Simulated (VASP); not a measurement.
# Si (P6_3/mmc) in VASP: a series of runs, part 2 of 3

VASP 6.6.1. Earlier steps stand in the parts before.

## Step 3: Single point, LDA

File INCAR:

```
SYSTEM = Si
PREC     = Accurate       ! precision mode
ENCUT    = 520            ! plane-wave cutoff, eV
EDIFF    = 1E-7           ! SCF threshold, eV
ISMEAR   = 0              ! smearing method
SIGMA    = 0.01           ! smearing width, eV
LREAL    = .FALSE.        ! projectors in reciprocal space
LASPH    = .TRUE.         ! aspherical terms in the spheres
NELM     = 100            ! most SCF steps
ALGO     = Normal         ! electronic algorithm
ISIF     = 2              ! what is computed and relaxed
LWAVE    = .FALSE.        ! write WAVECAR
LCHARG   = .FALSE.        ! write CHGCAR
NBANDS   = 26             ! bands
```

File KPOINTS:

```
regular mesh
0
G
  12 8 8
  0 0 0
```

File POSCAR:

```
Si
1.0
    1.9009877657     -3.2926073947      0.0000000000
    0.0000000000      0.0000000000     -6.2891200333
    5.7029632970      3.2926073948      0.0000000000
Si
8
Direct
    0.5000000000      0.9369667105      0.1666666667
    0.0000000000      0.9369667105      0.6666666667
    0.0000000000      0.4369667105      0.3333333333
    0.5000000000      0.4369667105      0.8333333333
    0.5000000000      0.5630332895      0.1666666667
    0.0000000000      0.5630332895      0.6666666667
    0.0000000000      0.0630332895      0.3333333333
    0.5000000000      0.0630332895      0.8333333333
```

Potentials or basis: VASP PAW LDA potentials, release 64 (Si).

Command:

```bash
> cat potpaw_LDA.64/Si/POTCAR > POTCAR
> mpirun -np 1 vasp_std > vasp.out
```

It took 3.6 min on 1 thread of Intel Xeon 6975P-C (Granite Rapids), shared host; peak memory 0.54 GiB.

The run converged. Its results:

```
Free energy            : -47.6009 eV
Pressure               : 0.1 GPa
Band gap on the k mesh : 0.27 eV
```

Levels at points of the mesh, in eV from the valence-band top:
```csv
k point,band 13,band 14,band 15,band 16,band 17,band 18,band 19,band 20
"(0.00, 0.00, 0.00)",-1.47,-0.37,0.00,0.00,0.27,1.00,1.95,1.95
"(0.50, 0.00, 0.00)",-2.84,-2.84,-2.70,-2.70,1.19,1.19,3.72,3.72
"(0.00, 0.50, 0.00)",-0.94,-0.94,-0.94,-0.94,0.80,0.80,1.55,1.55
"(0.50, 0.50, 0.00)",-2.32,-2.32,-2.32,-2.32,1.74,1.74,1.74,1.74
"(0.00, 0.00, 0.50)",-1.44,-1.44,-0.89,-0.89,0.93,0.93,2.97,2.97
"(0.50, 0.00, 0.50)",-3.10,-3.10,-1.47,-1.47,0.27,0.27,2.29,2.29
"(0.00, 0.50, 0.50)",-1.88,-1.88,-1.88,-1.88,1.43,1.43,1.43,1.43
"(0.50, 0.50, 0.50)",-2.47,-2.47,-2.47,-2.47,0.80,0.80,0.80,0.80
```

A k mesh can miss the band edges.

## Step 4: Relaxation of cell and atoms, LDA, target pressure 12 GPa, at which the enthalpy is minimised

This run uses another cell than the first one, of 17.75 Å³/atom, 0.991 times its volume.

File INCAR:

```
SYSTEM = Si
ALGO = Normal
EDIFF = 1E-6
EDIFFG = -0.008
ENCUT = 600
GGA = CA
IBRION = 2
ISIF = 3
ISMEAR = 0
LASPH = .TRUE.
LCHARG = .FALSE.
LREAL = .FALSE.
LWAVE = .FALSE.
NELM = 80
NSW = 70
PREC = Accurate
PSTRESS = 120.0
SIGMA = 0.01
```

File KPOINTS:

```
k-points
0
G
  12 12 6
  0 0 0
```

File POSCAR:

```
Si
1.0
    3.6710176278      0.0000000000      0.0000000000
   -1.8355088139      3.1791945234      0.0000000000
    0.0000000000      0.0000000000      6.0827409881
Si
4
Direct
    0.3333333333      0.6666666667      0.0632655849
    0.6666666667      0.3333333333      0.5632655849
    0.3333333333      0.6666666667      0.4367344151
    0.6666666667      0.3333333333      0.9367344151
```

Potentials or basis: VASP PAW LDA potentials, release 64 (Si).

Command:

```bash
> cat potpaw_LDA.64/Si/POTCAR > POTCAR
> mpirun -np 1 vasp_std > vasp.out
```

OUTCAR:

```text
SYSTEM = Si
   EDIFF = 1E-6
   EDIFFG = -0.008
   ENCUT = 600
   GGA = CA
   IBRION = 2
   ISIF = 3
   ISMEAR = 0
   LASPH = .TRUE.
   LREAL = .FALSE.
   NELM = 80
   NSW = 70
   PREC = Accurate
   PSTRESS = 120.0

 ion  position               nearest neighbor table
   1  0.333  0.667  0.063-   4 2.25   4 2.25   4 2.25   3 2.27
   2  0.667  0.333  0.563-   3 2.25   3 2.25   3 2.25   4 2.27
   3  0.333  0.667  0.437-   2 2.25   2 2.25   2 2.25   1 2.27
   4  0.667  0.333  0.937-   1 2.25   1 2.25   1 2.25   2 2.27

  LATTYP: Found a hexagonal cell.
 ALAT       =     3.6710176278
 C/A-ratio  =     1.6569631652

  Lattice vectors:

 A1 = (   3.6710176278,   0.0000000000,   0.0000000000)
 A2 = (  -1.8355088139,   3.1791945234,   0.0000000000)
 A3 = (   0.0000000000,   0.0000000000,   6.0827409881)

Analysis of symmetry for initial positions (statically):
=====================================================================
 Subroutine PRICEL returns:
 Original cell was already a primitive cell.

 Routine SETGRP: Setting up the symmetry group for a
 hexagonal supercell.

 Subroutine GETGRP returns: Found 24 space group operations
 (whereof 12 operations were pure point group operations)
 out of a pool of 24 trial point group operations.

The static configuration has the point symmetry D_3d.
 The point group associated with its full space group is D_6h.

Analysis of symmetry for dynamics (positions and initial velocities):
=====================================================================
 Subroutine PRICEL returns:
 Original cell was already a primitive cell.

 Routine SETGRP: Setting up the symmetry group for a
 hexagonal supercell.

 Subroutine GETGRP returns: Found 24 space group operations
 (whereof 12 operations were pure point group operations)
 out of a pool of 24 trial point group operations.

The dynamic configuration has the point symmetry D_3d.
 The point group associated with its full space group is D_6h.

 Subroutine INISYM returns: Found 24 space group operations
 (whereof 12 operations are pure point group operations),
[... 133 lines left out ...]
 Gauss-broadening in eV      SIGMA  =   0.01
  energy-cutoff  :      600.00
  volume of cell :       70.99
 maximum number of plane-waves:      2406
 NGX is ok and might be reduce to    30
   NGX = 15   NGY = 15   NGZ = 25

--------------------------------------- Ionic step        1  -------------------------------------------

 number of electron      16.0000001 magnetization

 Free energy of the ion-electron system (eV)
  ---------------------------------------------------
  ext. energy  EPLUGINS =         0.00000000
  ---------------------------------------------------
  free energy    TOTEN  =       -23.52229268 eV

  energy without entropy =      -23.52228367  energy(sigma->0) =      -23.52228818

------------------------ aborting loop because EDIFF is reached ----------------------------------------

  FORCE on cell =-STRESS in cart. coord.  units (eV):
  Direction    XX          YY          ZZ          XY          YZ          ZX
  --------------------------------------------------------------------------------------
  -------------------------------------------------------------------------------------
  Total        5.5445022      5.5445022      5.5478038     -0.0000000     -0.0000000      0.0000000
  in kB      125.1325356    125.1325356    125.2070494     -0.0000000     -0.0000000      0.0000000
  external PRESSURE =       5.1573735 kB  Pullay stress =     120.0000000 kB
[... 267 lines left out ...]
--------------------------------------- Ionic step        8  -------------------------------------------

 number of electron      16.0000001 magnetization

 Free energy of the ion-electron system (eV)
  ---------------------------------------------------
  ext. energy  EPLUGINS =         0.00000000
  ---------------------------------------------------
  free energy    TOTEN  =       -23.54136797 eV

  energy without entropy =      -23.54136523  energy(sigma->0) =      -23.54136660

 E-fermi :   7.3824     XC(G=0): -10.0493

 val. band max:        7.3672795225   @ k =   0.0000   0.0000   0.0000
 cond. band min:       7.3986319869   @ k =   0.5000  -0.0000   0.0000
 fundamental gap:      0.0313524644
 Fermi energy:         7.3823972517

 k-point     1 :       0.0000    0.0000    0.0000
  band No.  band energies     occupation
      1      -5.7846      2.00000
      2      -3.1890      2.00000
      3      -0.5993      2.00000
      4       5.6675      2.00000
      5       5.6675      2.00000
      6       6.8707      2.00000
      7       7.3673      1.96748
      8       7.3673      1.96748
      9       8.6468      0.00000
     10       9.2289      0.00000
     11       9.2289      0.00000
     12       9.6813      0.00000
[... 331 lines left out ...]
 k-point    24 :       0.3333   -0.0000    0.1667
  band No.  band energies     occupation
      1      -4.3031      2.00000
      2      -2.2183      2.00000
      3      -0.0761      2.00000
      4       2.0385      2.00000
      5       2.4101      2.00000
      6       4.3095      2.00000
      7       5.2094      2.00000
      8       5.8407      2.00000
      9       7.8127      0.00000
     10       9.2431      0.00000
     11       9.7812      0.00000
     12      10.8184      0.00000

 [... further k-points ...]
[... 5 lines left out ...]
  --------------------------------------------------------------------------------------
  -------------------------------------------------------------------------------------
  Total        5.3353247      5.3353247      5.3390465      0.0000000      0.0000000      0.0000000
  in kB      119.9933189    119.9933189    120.0770226      0.0000000      0.0000000      0.0000000
  external PRESSURE =       0.0212201 kB  Pullay stress =     120.0000000 kB
[... 23 lines left out ...]
  energy  without entropy=      -23.5413652337  energy(sigma->0) =      -23.54136660

  enthalpy is  TOTEN    =       -18.2057461523 eV   P V=        5.3356218140

 reached required accuracy - stopping structural energy minimisation
```

Run time: 4.1 min. Hardware: 1 thread of Intel Xeon Platinum 8259CL at 2.50GHz (Skylake/Cascade Lake), shared host; peak memory 0.2 GiB.

What came out:

```
Free energy                                            : -23.5414 eV
Relaxed volume                                         : 17.81 Å³/atom
Relaxed cell                                           : a = 3.674 Å, b = 3.674 Å, c = 6.095 Å, α = 90.00°, β = 90.00°, γ = 120.00°
Space group after relaxing (to 0.05 Å)                 : P6_3/mmc (No. 194)
Energy change on relaxing (the enthalpy is what falls) : -4.8 meV/atom
Ionic steps                                            : 8
Pressure after relaxing                                : 12.0 GPa
Band gap on the k mesh                                 : 0.03 eV, indirect (least direct gap 1.28 eV)
```

The path:
```
step  energy change (eV)  largest force (eV/Å)  pressure (GPa)  volume (Å³)
   1              0.0000                0.0361           12.52        70.99
   2             -0.0438                0.0251           11.32        71.58
   3             -0.0199                0.0086           11.98        71.25
   4             -0.0195                0.0092           11.99        71.25
   5             -0.0194                0.0088           11.99        71.24
   6             -0.0193                0.0086           11.99        71.24
   7             -0.0188                0.0103           12.00        71.23
   8             -0.0191                0.0000           12.00        71.24
```

Final structure:
```
Si
1.0
     3.67372    0.00000    0.00000
    -1.83686    3.18153    0.00000
     0.00000    0.00000    6.09498
Si
4
Direct
  0.33333 0.66667 0.06354
  0.66667 0.33333 0.56354
  0.33333 0.66667 0.43646
  0.66667 0.33333 0.93646
```

Caveat: the cell is relaxed towards a set pressure, so the enthalpy falls and the energy may rise.

## Step 5: Relaxation of cell and atoms, LDA, target pressure 4 GPa, at which the enthalpy is minimised

This run uses another cell than the first one, of 18.94 Å³/atom, 1.057 times its volume.

File INCAR:

```
ALGO = Normal
EDIFF = 1E-6
EDIFFG = -0.008
ENCUT = 600
IBRION = 2
ISIF = 3
ISMEAR = 0
LASPH = T
LCHARG = F
LREAL = F
LWAVE = F
NELM = 80
NSW = 70
PREC = Accurate
PSTRESS = 40.0
SIGMA = 0.01
```

File KPOINTS:

```
k-points
0
Gamma
  12 12 6
```

File POSCAR:

```
Si
1.0
    3.7532814219      0.0000000000      0.0000000000
   -1.8766407110      3.2504370589      0.0000000000
    0.0000000000      0.0000000000      6.2085716193
Si
4
Direct
    0.3333333333      0.6666666667      0.0630332895
    0.6666666667      0.3333333333      0.5630332895
    0.3333333333      0.6666666667      0.4369667105
    0.6666666667      0.3333333333      0.9369667105
```

Command:

```bash
> cat potpaw_LDA.64/Si/POTCAR > POTCAR
> mpirun -np 1 vasp_std > vasp.out
```

Wall time 2.7 min (1 thread of Intel Xeon Platinum 8259CL at 2.50GHz (Skylake/Cascade Lake), shared host); peak memory 0.2 GiB.

The run converged. Its results:

```yaml
Free_energy: -23.7655 eV
Relaxed_volume: 18.96 Å³/atom
Relaxed_cell: a = 3.755 Å, b = 3.755 Å, c = 6.212 Å, α = 90.00°, β = 90.00°, γ = 120.00°
Space_group_after_relaxing_to_0.05_Å: P6_3/mmc (No. 194)
Energy_change_on_relaxing_the_enthalpy_is_what_falls: -0.7 meV/atom
Ionic_steps: 3
Pressure_after_relaxing: 4.0 GPa
Largest_force_after_relaxing: 0.005 eV/Å
Band_gap_on_the_k_mesh: 0.18 eV, indirect (least direct gap 1.10 eV)
```

Forces on the atoms (eV/Å):
```
Si   0.000  0.000  0.005
Si   0.000  0.000  0.005
Si   0.000  0.000 -0.005
Si   0.000  0.000 -0.005
```

Stress tensor (GPa, compression positive):
```
3.94 0.00 0.00
0.00 3.94 0.00
0.00 0.00 4.04
```

Step by step:
```
step  energy change (eV)  largest force (eV/Å)  pressure (GPa)  volume (Å³)
   1              0.0000                0.0192            4.13        75.74
   2             -0.0044                0.0037            3.87        75.92
   3             -0.0027                0.0051            3.97        75.85
```

Final structure:
```
Si
1.0
     3.75476    0.00000    0.00000
    -1.87738    3.25172    0.00000
     0.00000    0.00000    6.21245
Si
4
Direct
  0.33333 0.66667 0.06313
  0.66667 0.33333 0.56313
  0.33333 0.66667 0.43687
  0.66667 0.33333 0.93687
```

Levels at points of the mesh, in eV from the valence-band top:
| k point | band 4 | band 5 | band 6 | band 7 | band 8 | band 9 | band 10 | band 11 | band 12 |
| --- | --- | --- | --- | --- | --- | --- | --- | --- | --- |
| (0.00, 0.00, 0.00) | -1.60 | -1.60 | -0.40 | 0.00 | 0.00 | 1.10 | 1.92 | 1.92 | 2.33 |
| (0.50, 0.00, 0.00) | -6.16 | -4.97 | -3.25 | -3.24 | -1.52 | 0.18 | 2.33 | 2.82 | 3.01 |
| (0.00, 0.00, 0.50) | -4.41 | -0.98 | -0.98 | -0.98 | -0.98 | 1.88 | 1.88 | 2.92 | 2.92 |
| (0.50, 0.00, 0.50) | -7.54 | -2.59 | -2.59 | -2.57 | -2.57 | 0.79 | 0.79 | 1.47 | 1.47 |

Caveat: the cell is relaxed towards a set pressure, so the enthalpy falls and the energy may rise.

(Part 2 of 3 ends here.)
